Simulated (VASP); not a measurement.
# A VASP study of TaS2 (AM05): structure first, properties next, part 4 of 5

What structure does TaS2 take at this level, and what are its properties? The start is a computed cell from the Materials Project.

VASP 6.6.1; AM05; plane waves and PAW (Ta_pv, S).

Still holding for the runs below: This run has no spin polarisation. Its electron count is odd, so without a moment it is a metal by construction.

So far. Step 5 (Band structure (AM05)): There is no gap at this level. Step 6 (Total and projected DOS (AM05)): The finer mesh and the other smearing move the Fermi level by +0.01 eV from the 10×10×10 run, a small shift, which tests the Fermi level alone. Of the states within 0.3 eV of the Fermi level, the largest shares in the PAW spheres are Ta d 46 % and S p 14 %. The rest lies in smaller channels or between the spheres. The relaxed cell has a = 3.295, c = 20.821 Å (conventional setting).

## 7. Vibrations at Γ (AM05)

Zone-centre modes test whether the atoms sit at a minimum within this cell. IBRION = 8 takes the force constants from linear response, which needs tightly converged orbitals.

INCAR reads:

```
SYSTEM = TaS2
PREC = Accurate
ENCUT = 400
EDIFF = 1E-08
NELM = 100
ISMEAR = 1
SIGMA = 0.2
LREAL = .FALSE.
ALGO = Normal
GGA = AM
NBANDS = 17
LASPH = .TRUE.
LORBIT = 11
LWAVE = .FALSE.
LCHARG = .FALSE.
KPAR = 2
IBRION = 8
ISIF = 2
```

POSCAR reads:

```
TaS2
1.0
   -3.2947148188      0.0000000000      0.0000000000
    1.6473574094     -2.8533067313      0.0000000000
    1.6473574094      0.9511022438      6.9404629869
Ta S
1 2
Direct
    0.6664455594      0.8332227797      0.4996683391
    0.8502713844      0.4251356922      0.2754070766
    0.1492830562      0.5746415281      0.7239245844
```

KPOINTS reads:

```
Automatic mesh
0
Gamma
14 14 14
0 0 0
```

Potentials, in the order of the species: Ta_pv and S (PBE family, release 64).

Launch:

```bash
$ mpirun -np 2 vasp_std
```

Log:

```text
[... set-up lines as in an earlier step ...]
 entering main loop
       N       E                     dE             d eps       ncg     rms          rms(c)
DAV:   1     0.133443324024E+03    0.13344E+03   -0.10372E+04  9832   0.991E+02
DAV:   2    -0.193679813185E+02   -0.15281E+03   -0.15061E+03 12778   0.266E+02
DAV:   3    -0.252447533848E+02   -0.58768E+01   -0.58439E+01 13159   0.529E+01
DAV:   4    -0.253206614608E+02   -0.75908E-01   -0.75854E-01 12974   0.639E+00
DAV:   5    -0.253223755790E+02   -0.17141E-02   -0.17139E-02 13048   0.908E-01    0.202E+01
DAV:   6    -0.240734019917E+02    0.12490E+01   -0.52301E+00 11727   0.142E+01    0.101E+01
DAV:   7    -0.239436369887E+02    0.12977E+00   -0.76265E-01 11726   0.501E+00    0.382E+00
DAV:   8    -0.239314922375E+02    0.12145E-01   -0.14121E-01 12473   0.239E+00    0.999E-01
DAV:   9    -0.239294852131E+02    0.20070E-02   -0.66296E-03 12332   0.591E-01    0.456E-01
DAV:  10    -0.239294104166E+02    0.74796E-04   -0.45860E-03 11896   0.417E-01    0.734E-02
DAV:  11    -0.239295222004E+02   -0.11178E-03   -0.38225E-04 10620   0.126E-01    0.412E-02
DAV:  12    -0.239296133569E+02   -0.91156E-04   -0.16792E-04 11062   0.877E-02    0.224E-02
DAV:  13    -0.239296093293E+02    0.40276E-05   -0.36885E-05 12345   0.425E-02    0.662E-03
DAV:  14    -0.239296118224E+02   -0.24932E-05   -0.65030E-06 10209   0.159E-02    0.554E-03
DAV:  15    -0.239296118416E+02   -0.19127E-07   -0.50740E-07 12999   0.484E-03    0.371E-03
DAV:  16    -0.239296118900E+02   -0.48422E-07   -0.10569E-07 11101   0.196E-03    0.615E-04
DAV:  17    -0.239296118857E+02    0.42826E-08   -0.70348E-09  7151   0.543E-04
   1 F= -.23929612E+02 E0= -.23928284E+02  d E =-.398380E-02
 Linear response reoptimize wavefunctions to high precision
DAV:   1    -0.239296118852E+02    0.53478E-09   -0.10758E-09  8907   0.223E-04
DAV:   2    -0.239296118852E+02   -0.15461E-10   -0.10906E-10  5210   0.716E-05
 Linear response DOF=           6
 Linear response progress:
  Degree of freedom:   1/  6
       N       E                     dE             d eps       ncg     rms          rms(c)
RMM:   1    -0.147001605089E+00   -0.14700E+00    0.11619E+01 47868   0.264E+01
RMM:   2    -0.174905442615E+00   -0.27904E-01   -0.36498E-02 70095   0.155E+00    0.159E-01
RMM:   3    -0.174168211147E+00    0.73723E-03   -0.26481E-03 88526   0.294E-01    0.875E-02
RMM:   4    -0.173415175214E+00    0.75304E-03   -0.35213E-04 95385   0.122E-01    0.296E-02
RMM:   5    -0.173235073188E+00    0.18010E-03   -0.30620E-05 96541   0.331E-02    0.715E-03
RMM:   6    -0.173198057631E+00    0.37016E-04   -0.60917E-06 99966   0.105E-02    0.241E-03
RMM:   7    -0.173196142405E+00    0.19152E-05   -0.22623E-06 98321   0.399E-03    0.613E-04
RMM:   8    -0.173194107845E+00    0.20346E-05   -0.10883E-06 96966   0.193E-03    0.227E-04
RMM:   9    -0.173195594986E+00   -0.14871E-05   -0.44164E-07103504   0.887E-04    0.868E-05
RMM:  10    -0.173195845834E+00   -0.25085E-06   -0.35757E-07 96157   0.467E-04    0.432E-05
RMM:  11    -0.173196184696E+00   -0.33886E-06   -0.17538E-07 94174   0.288E-04    0.794E-06
RMM:  12    -0.173196160056E+00    0.24639E-07   -0.84618E-08 96841   0.169E-04    0.904E-06
RMM:  13    -0.173196205105E+00   -0.45049E-07   -0.18989E-08 95137   0.109E-04    0.555E-06
RMM:  14    -0.173196233317E+00   -0.28212E-07   -0.96525E-08 94687   0.743E-05    0.330E-06
RMM:  15    -0.173196255713E+00   -0.22395E-07   -0.11904E-08 96330   0.513E-05    0.149E-06
RMM:  16    -0.173196277815E+00   -0.22102E-07    0.91422E-09 92848   0.364E-05    0.591E-07
RMM:  17    -0.173196271870E+00    0.59446E-08   -0.80605E-09 64835   0.257E-05    0.997E-07
 first order change of Fermi-energy   0.11930E-04
 force on displaced ion       1 direction 1 : -14.616  -0.001   0.004
 Linear response progress:
  Degree of freedom:   2/  6
       N       E                     dE             d eps       ncg     rms          rms(c)
RMM:   1    -0.196159757994E+00   -0.19616E+00    0.12019E+01 10787   0.266E+01
RMM:   2    -0.226087918391E+00   -0.29928E-01   -0.43101E-02 14923   0.158E+00    0.177E-01
RMM:   3    -0.225116325816E+00    0.97159E-03   -0.31016E-03 17074   0.318E-01    0.977E-02
RMM:   4    -0.224357671372E+00    0.75865E-03   -0.36868E-04 18634   0.124E-01    0.539E-02
RMM:   5    -0.224006148128E+00    0.35152E-03   -0.53761E-05 19189   0.394E-02    0.248E-02
RMM:   6    -0.223881808549E+00    0.12434E-03   -0.54835E-06 17870   0.150E-02    0.254E-03
RMM:   7    -0.223908969960E+00   -0.27161E-04   -0.12763E-06 19180   0.524E-03    0.101E-03
RMM:   8    -0.223911979478E+00   -0.30095E-05    0.42884E-08 18091   0.215E-03    0.597E-04
RMM:   9    -0.223913116100E+00   -0.11366E-05   -0.23826E-07 18587   0.104E-03    0.286E-04
RMM:  10    -0.223912976776E+00    0.13932E-06   -0.57501E-08 20454   0.439E-04    0.147E-04
RMM:  11    -0.223913116287E+00   -0.13951E-06   -0.13788E-07 17260   0.273E-04    0.254E-05
RMM:  12    -0.223913076457E+00    0.39830E-07   -0.11189E-07 19616   0.129E-04    0.138E-05
RMM:  13    -0.223913046969E+00    0.29488E-07   -0.79046E-08 19917   0.723E-05    0.791E-06
RMM:  14    -0.223913069966E+00   -0.22997E-07   -0.44849E-08 18583   0.451E-05    0.243E-06
RMM:  15    -0.223913089433E+00   -0.19467E-07   -0.19081E-08 19049   0.296E-05    0.177E-06
RMM:  16    -0.223913085915E+00    0.35177E-08   -0.17423E-08 14675   0.204E-05    0.272E-06
 first order change of Fermi-energy   0.29703E-02
 force on displaced ion       1 direction 3 :   0.000  -0.000 -22.812
 Linear response progress:
  Degree of freedom:   3/  6
       N       E                     dE             d eps       ncg     rms          rms(c)
RMM:   1    -0.970161727704E-01   -0.97016E-01    0.10482E-02114312   0.198E+00
RMM:   2    -0.965868578211E-01    0.42931E-03   -0.28483E-03 78424   0.366E-01    0.123E-01
RMM:   3    -0.969196841894E-01   -0.33283E-03   -0.21881E-04 84244   0.928E-02    0.641E-02
RMM:   4    -0.973162129754E-01   -0.39653E-03   -0.11369E-04 79469   0.557E-02    0.175E-02
RMM:   5    -0.973112366234E-01    0.49764E-05   -0.66854E-06 87284   0.155E-02    0.573E-03
RMM:   6    -0.972936331710E-01    0.17603E-04   -0.69212E-07 87946   0.390E-03    0.260E-03
RMM:   7    -0.973003730206E-01   -0.67398E-05   -0.14836E-07 87480   0.152E-03    0.299E-04
RMM:   8    -0.972989286619E-01    0.14444E-05   -0.24545E-08 87025   0.417E-04    0.175E-04
RMM:   9    -0.972984362794E-01    0.49238E-06   -0.20173E-09 86183   0.151E-04    0.533E-05
RMM:  10    -0.972985657576E-01   -0.12948E-06   -0.60803E-09 90889   0.488E-05    0.299E-05
RMM:  11    -0.972985605484E-01    0.52092E-08   -0.96586E-10 88362   0.201E-05    0.200E-05
 first order change of Fermi-energy   0.87027E-06
 force on displaced ion       2 direction 1 :  -6.700   0.017  -0.000
 Linear response progress:
  Degree of freedom:   4/  6
       N       E                     dE             d eps       ncg     rms          rms(c)
RMM:   1    -0.136129255893E+00   -0.13613E+00    0.20695E-02 23632   0.207E+00
RMM:   2    -0.133943629654E+00    0.21856E-02   -0.32193E-03 17188   0.367E-01    0.282E-01
RMM:   3    -0.133920289501E+00    0.23340E-04   -0.54956E-04 16999   0.131E-01    0.170E-01
RMM:   4    -0.134029001289E+00   -0.10871E-03   -0.92347E-05 17085   0.530E-02    0.766E-02
RMM:   5    -0.134138120573E+00   -0.10912E-03   -0.32715E-05 16797   0.319E-02    0.137E-02
RMM:   6    -0.134131572479E+00    0.65481E-05   -0.35140E-06 17505   0.111E-02    0.561E-03
RMM:   7    -0.134119460748E+00    0.12112E-04   -0.10100E-06 17761   0.523E-03    0.183E-03
RMM:   8    -0.134126477616E+00   -0.70169E-05   -0.13977E-07 17050   0.157E-03    0.541E-04
RMM:   9    -0.134128053685E+00   -0.15761E-05   -0.37755E-08 17232   0.592E-04    0.145E-04
RMM:  10    -0.134127641864E+00    0.41182E-06   -0.26742E-09 17585   0.249E-04    0.546E-05
RMM:  11    -0.134127994403E+00   -0.35254E-06    0.13010E-09 16875   0.119E-04    0.329E-05
RMM:  12    -0.134128132908E+00   -0.13850E-06    0.22991E-09 16690   0.632E-05    0.106E-05
RMM:  13    -0.134128100348E+00    0.32560E-07    0.66657E-09 16863   0.307E-05    0.470E-06
RMM:  14    -0.134128122019E+00   -0.21671E-07   -0.12184E-10 18647   0.126E-05    0.133E-06
RMM:  15    -0.134128118725E+00    0.32938E-08    0.10795E-08 15274   0.761E-06    0.510E-07
 first order change of Fermi-energy  -0.33975E+00
 force on displaced ion       2 direction 3 :   0.000  -0.000 -14.815
 Linear response progress:
  Degree of freedom:   5/  6
       N       E                     dE             d eps       ncg     rms          rms(c)
RMM:   1    -0.970551677863E-01   -0.97055E-01    0.10102E-02114282   0.198E+00
RMM:   2    -0.965858032814E-01    0.46936E-03   -0.28602E-03 78490   0.367E-01    0.123E-01
RMM:   3    -0.969189045139E-01   -0.33310E-03   -0.21839E-04 84237   0.929E-02    0.641E-02
RMM:   4    -0.973151147104E-01   -0.39621E-03   -0.11333E-04 79370   0.557E-02    0.175E-02
RMM:   5    -0.973099735568E-01    0.51412E-05   -0.63733E-06 87257   0.154E-02    0.575E-03
RMM:   6    -0.972922827515E-01    0.17691E-04   -0.55857E-07 87873   0.390E-03    0.260E-03
RMM:   7    -0.972990102904E-01   -0.67275E-05   -0.76638E-08 87601   0.151E-03    0.298E-04
RMM:   8    -0.972975698004E-01    0.14405E-05   -0.14378E-08 87074   0.416E-04    0.175E-04
RMM:   9    -0.972970751208E-01    0.49468E-06    0.56037E-09 86460   0.151E-04    0.546E-05
RMM:  10    -0.972972062147E-01   -0.13109E-06   -0.11788E-08 91001   0.484E-05    0.307E-05
RMM:  11    -0.972971958940E-01    0.10321E-07    0.88971E-09 89232   0.200E-05    0.229E-05
RMM:  12    -0.972972091453E-01   -0.13251E-07   -0.69315E-09 81588   0.116E-05    0.114E-05
RMM:  13    -0.972972101234E-01   -0.97814E-09   -0.20598E-09 75547   0.701E-06    0.269E-06
 first order change of Fermi-energy   0.11631E-05
 force on displaced ion       3 direction 1 :  -6.703   0.017   0.001
 Linear response progress:
  Degree of freedom:   6/  6
       N       E                     dE             d eps       ncg     rms          rms(c)
RMM:   1    -0.136042634529E+00   -0.13604E+00    0.21665E-02 23633   0.207E+00
RMM:   2    -0.133945526599E+00    0.20971E-02   -0.32082E-03 17167   0.367E-01    0.282E-01
RMM:   3    -0.133922400582E+00    0.23126E-04   -0.54552E-04 16982   0.131E-01    0.170E-01
RMM:   4    -0.134031501030E+00   -0.10910E-03   -0.92760E-05 17130   0.529E-02    0.767E-02
RMM:   5    -0.134141178269E+00   -0.10968E-03   -0.31151E-05 16788   0.317E-02    0.137E-02
RMM:   6    -0.134134547816E+00    0.66305E-05   -0.27966E-06 17476   0.111E-02    0.558E-03
RMM:   7    -0.134122309051E+00    0.12239E-04   -0.65678E-07 17778   0.524E-03    0.181E-03
RMM:   8    -0.134129526520E+00   -0.72175E-05   -0.75275E-08 16997   0.158E-03    0.528E-04
RMM:   9    -0.134130979240E+00   -0.14527E-05    0.88835E-09 17286   0.584E-04    0.148E-04
RMM:  10    -0.134130608760E+00    0.37048E-06   -0.21429E-09 17436   0.252E-04    0.525E-05
RMM:  11    -0.134130968940E+00   -0.36018E-06    0.24040E-09 17123   0.118E-04    0.338E-05
RMM:  12    -0.134131103930E+00   -0.13499E-06   -0.62303E-10 16648   0.627E-05    0.115E-05
RMM:  13    -0.134131077040E+00    0.26890E-07    0.59661E-09 16840   0.315E-05    0.501E-06
RMM:  14    -0.134131098945E+00   -0.21904E-07    0.22592E-09 18725   0.122E-05    0.132E-06
RMM:  15    -0.134131095684E+00    0.32610E-08    0.87891E-09 15480   0.713E-06    0.546E-07
 first order change of Fermi-energy   0.33722E+00
 force on displaced ion       3 direction 3 :   0.000  -0.000 -14.823
 Linear response finished
```

The job ended after 17 min (2 MPI ranks of Intel Xeon 6975P-C (Granite Rapids), shared host; peak memory 3.9 GiB).

From OUTCAR (step 7):

```text
   k-points           NKPTS =    288   k-points in BZ     NKDIM =    288   number of bands    NBANDS=     17

   NELECT =      23.0000    total number of electrons

  Total       -0.0055922     -0.0055922     -0.0034326      0.0000000     -0.0000000      0.0000000
  in kB       -0.1373225     -0.1373225     -0.0842916      0.0000000     -0.0000000      0.0000000
  external PRESSURE =      -0.1196455 kB  Pullay stress =       0.0000000 kB

 POSITION                                       TOTAL-FORCE (eV/Angst)
 -----------------------------------------------------------------------------------
     -0.00000     -1.90220      3.46793        -0.000000      0.000000      0.002482
     -1.64736     -0.95110      1.91145         0.000000      0.000000      0.008447
      1.64736     -0.95110      5.02437        -0.000000     -0.000000     -0.010929
 -----------------------------------------------------------------------------------
    total drift:                               -0.000001     -0.000000      0.000116

 Eigenvectors and eigenvalues of the dynamical matrix
 ----------------------------------------------------

   1 f  =   11.789014 THz    74.072559 2PiTHz  393.239174 cm-1    48.755422 meV
             X         Y         Z           dx          dy          dz
     -0.000000 -1.902204  3.467930     0.000000   -0.000000   -0.000768
     -1.647357 -0.951102  1.911453     0.000000   -0.000000   -0.706150
      1.647357 -0.951102  5.024372    -0.000000    0.000000    0.708061

   2 f  =   10.850172 THz    68.173643 2PiTHz  361.922787 cm-1    44.872686 meV
             X         Y         Z           dx          dy          dz
     -0.000000 -1.902204  3.467930     0.000000    0.000000    0.511588
     -1.647357 -0.951102  1.911453    -0.000000   -0.000000   -0.608666
      1.647357 -0.951102  5.024372    -0.000000   -0.000000   -0.606468

   3 f  =    8.686178 THz    54.576868 2PiTHz  289.739722 cm-1    35.923131 meV
             X         Y         Z           dx          dy          dz
     -0.000000 -1.902204  3.467930     0.511511    0.000010   -0.000000
     -1.647357 -0.951102  1.911453    -0.607329   -0.000011    0.000000
      1.647357 -0.951102  5.024372    -0.607872   -0.000011    0.000000

   4 f  =    8.686178 THz    54.576868 2PiTHz  289.739722 cm-1    35.923131 meV
             X         Y         Z           dx          dy          dz
     -0.000000 -1.902204  3.467930    -0.000010    0.511511   -0.000000
     -1.647357 -0.951102  1.911453     0.000011   -0.607329    0.000000
      1.647357 -0.951102  5.024372     0.000011   -0.607872    0.000000

   5 f  =    6.826394 THz    42.891502 2PiTHz  227.704010 cm-1    28.231686 meV
             X         Y         Z           dx          dy          dz
     -0.000000 -1.902204  3.467930     0.000230    0.000000   -0.000000
     -1.647357 -0.951102  1.911453    -0.707326   -0.000021    0.000000
      1.647357 -0.951102  5.024372     0.706887    0.000021   -0.000000

   6 f  =    6.826394 THz    42.891502 2PiTHz  227.704010 cm-1    28.231686 meV
             X         Y         Z           dx          dy          dz
     -0.000000 -1.902204  3.467930     0.000000   -0.000230    0.000000
     -1.647357 -0.951102  1.911453    -0.000021    0.707326   -0.000000
      1.647357 -0.951102  5.024372     0.000021   -0.706887    0.000000

   7 f/i=    0.000434 THz     0.002730 2PiTHz    0.014492 cm-1     0.001797 meV
             X         Y         Z           dx          dy          dz
     -0.000000 -1.902204  3.467930     0.060111    0.857172    0.000000
     -1.647357 -0.951102  1.911453     0.025304    0.360834    0.000000
      1.647357 -0.951102  5.024372     0.025300    0.360779    0.000000

   8 f/i=    0.000434 THz     0.002730 2PiTHz    0.014492 cm-1     0.001797 meV
             X         Y         Z           dx          dy          dz
     -0.000000 -1.902204  3.467930     0.857172   -0.060111   -0.000000
     -1.647357 -0.951102  1.911453     0.360834   -0.025304   -0.000000
      1.647357 -0.951102  5.024372     0.360779   -0.025300   -0.000000

   9 f/i=    0.000661 THz     0.004151 2PiTHz    0.022037 cm-1     0.002732 meV
             X         Y         Z           dx          dy          dz
     -0.000000 -1.902204  3.467930     0.000000   -0.000000    0.859231
     -1.647357 -0.951102  1.911453     0.000000   -0.000000    0.361769
      1.647357 -0.951102  5.024372     0.000000   -0.000000    0.361726

 ELASTIC MODULI CONTR FROM IONIC RELAXATION (kBar)
 Direction    XX          YY          ZZ          XY          YZ          ZX
 --------------------------------------------------------------------------------
 XX        -291.4490   -213.0403   -739.0019     -0.0000      0.5536      0.0000
 YY        -213.0403   -291.4490   -739.0019      0.0000     -0.5536      0.0000
 ZZ        -739.0019   -739.0019  -2165.0562      0.0000     -0.0000      0.0000
 XY          -0.0000      0.0000      0.0000    -39.2043      0.0000      0.5352
 YZ           0.5536     -0.5536     -0.0000      0.0000   -743.8333      0.0000
 ZX           0.0000      0.0000      0.0000      0.5352      0.0000   -634.7129
 --------------------------------------------------------------------------------

[... 7 parts as in an earlier step ...]

[... 3 further parts left out ...]
```

Energies printed during the response cycles are not total energies of the cell.

Numbers from this step:

```yaml
bands: 17
pressure_of_the_cell: -0.01196 GPa
largest_force_of_the_cell: 0.01093 eV/Å
fermi_energy: 3.418 eV
```

The modes at Γ (shares of kinetic energy by element, %):

| mode | frequency (cm⁻¹) | symmetry | Ta % | S % |
| --- | --- | --- | --- | --- |
| 1 | 0.0 | acoustic | 74 | 26 |
| 2 | 0.0 | acoustic | 74 | 26 |
| 3 | 0.0 | acoustic | 74 | 26 |
| 4 | 227.7 | E | 0 | 100 |
| 5 | 227.7 | E | 0 | 100 |
| 6 | 289.7 | E | 26 | 74 |
| 7 | 289.7 | E | 26 | 74 |
| 8 | 361.9 | A1 | 26 | 74 |
| 9 | 393.2 | A1 | 0 | 100 |

Displacements in mode 4 (227.7 cm⁻¹), the largest set to 1:
```
Ta1  0.00  0.00  0.00
S2   0.00  1.00  0.00
S3   0.00 -1.00  0.00
```

Displacements in mode 6 (289.7 cm⁻¹), the largest set to 1:
```
Ta1  0.00  0.35  0.00
S2   0.00 -1.00  0.00
S3   0.00 -1.00  0.00
```

The three acoustic modes come out at zero, and all others are real. By the characters of their eigenvectors the optical modes sort into (cm⁻¹) Raman active: E 228, E 290, A1 362, A1 393; infrared active: E 228, E 290, A1 362, A1 393.

## 8. Core-level energies (AM05)

Core levels shift with the potential at each site, so they tell like atoms on unlike sites apart.

INCAR reads:

```
SYSTEM = TaS2
PREC = Accurate
ENCUT = 400
EDIFF = 1E-06
NELM = 100
ISMEAR = 0
SIGMA = 0.05
LREAL = .FALSE.
ALGO = Normal
GGA = AM
NBANDS = 17
LASPH = .TRUE.
LORBIT = 11
LWAVE = .FALSE.
LCHARG = .FALSE.
KPAR = 2
ICORELEVEL = 1
```

POSCAR is that of step 7.

KPOINTS reads:

```
Automatic mesh
0
Gamma
10 10 10
0 0 0
```

Launch:

```bash
$ mpirun -np 2 vasp_std
```

Log:

```text
[... set-up lines as in an earlier step ...]
 entering main loop
       N       E                     dE             d eps       ncg     rms          rms(c)
[... 15 cycles as in an earlier step ...]
   1 F= -.23926778E+02 E0= -.23924652E+02  d E =-.425228E-02
```

Run time: 21 s. Hardware: 2 MPI ranks; peak memory 0.44 GiB.

Parts of OUTCAR (step 8):

```text
   NELECT =      23.0000    total number of electrons

 the core state eigenenergies are
   1-  1s -67334.4516  2s -11560.2163  2p -10127.3923  3s  -2641.7419  3p  -2215.7841
       3d  -1719.5198  4s   -531.7956  4p   -392.1122  4d   -213.5022  4f    -16.1345
       5s    -64.3187
   2-  1s  -2395.6600  2s   -201.7551  2p   -146.5256
   3-  1s  -2395.6599  2s   -201.7548  2p   -146.5254

 E-fermi :   3.4068

[... 19 parts as in an earlier step ...]

[... 2 further parts left out ...]
```

These are scalar-relativistic Kohn-Sham levels of the ground state, with no core hole, so they are not binding energies.

This step gave:

```
irreducible k-points : 116
Fermi energy         : 3.407 eV
pressure             : 0.02990 GPa
```

Kohn-Sham core levels. Core levels, by row:

| atom | shell | level below the Fermi level (eV) |
| --- | --- | --- |
| Ta1 | 1s | 67338 |
| Ta1 | 2s | 11564 |
| Ta1 | 2p | 10131 |
| Ta1 | 3s | 2645 |
| Ta1 | 3p | 2219 |
| Ta1 | 3d | 1723 |
| Ta1 | 4s | 535.2 |
| Ta1 | 4p | 395.5 |
| Ta1 | 4d | 216.9 |
| Ta1 | 4f | 19.54 |
| Ta1 | 5s | 67.73 |
| S2 | 1s | 2399 |
| S2 | 2s | 205.2 |
| S2 | 2p | 149.9 |
| S3 | 1s | 2399 |
| S3 | 2s | 205.2 |
| S3 | 2p | 149.9 |

Atoms of one element give levels within 0.1 eV of each other.

[end of part 4 of 5]

[Lines on the potential files, build, host, timing and source positions are cut from VASP's logs without a mark.]

[Logs are printed without paths, hosts, clocks, repeated set-up lines and the standing remarks that a program may print on its own settings, such as how far it seeks lower states.]

[Hosts, paths, dates, database ids (printed as entryN), source tags and the programs' standing remarks are cut or masked in the printed files.]

[A measured line is paired with the nearest computed mode of its activity, which favours agreement.]

[In band tables of VASP the shares of atoms and orbitals are scaled to a sum of 1 inside the atoms' spheres.]
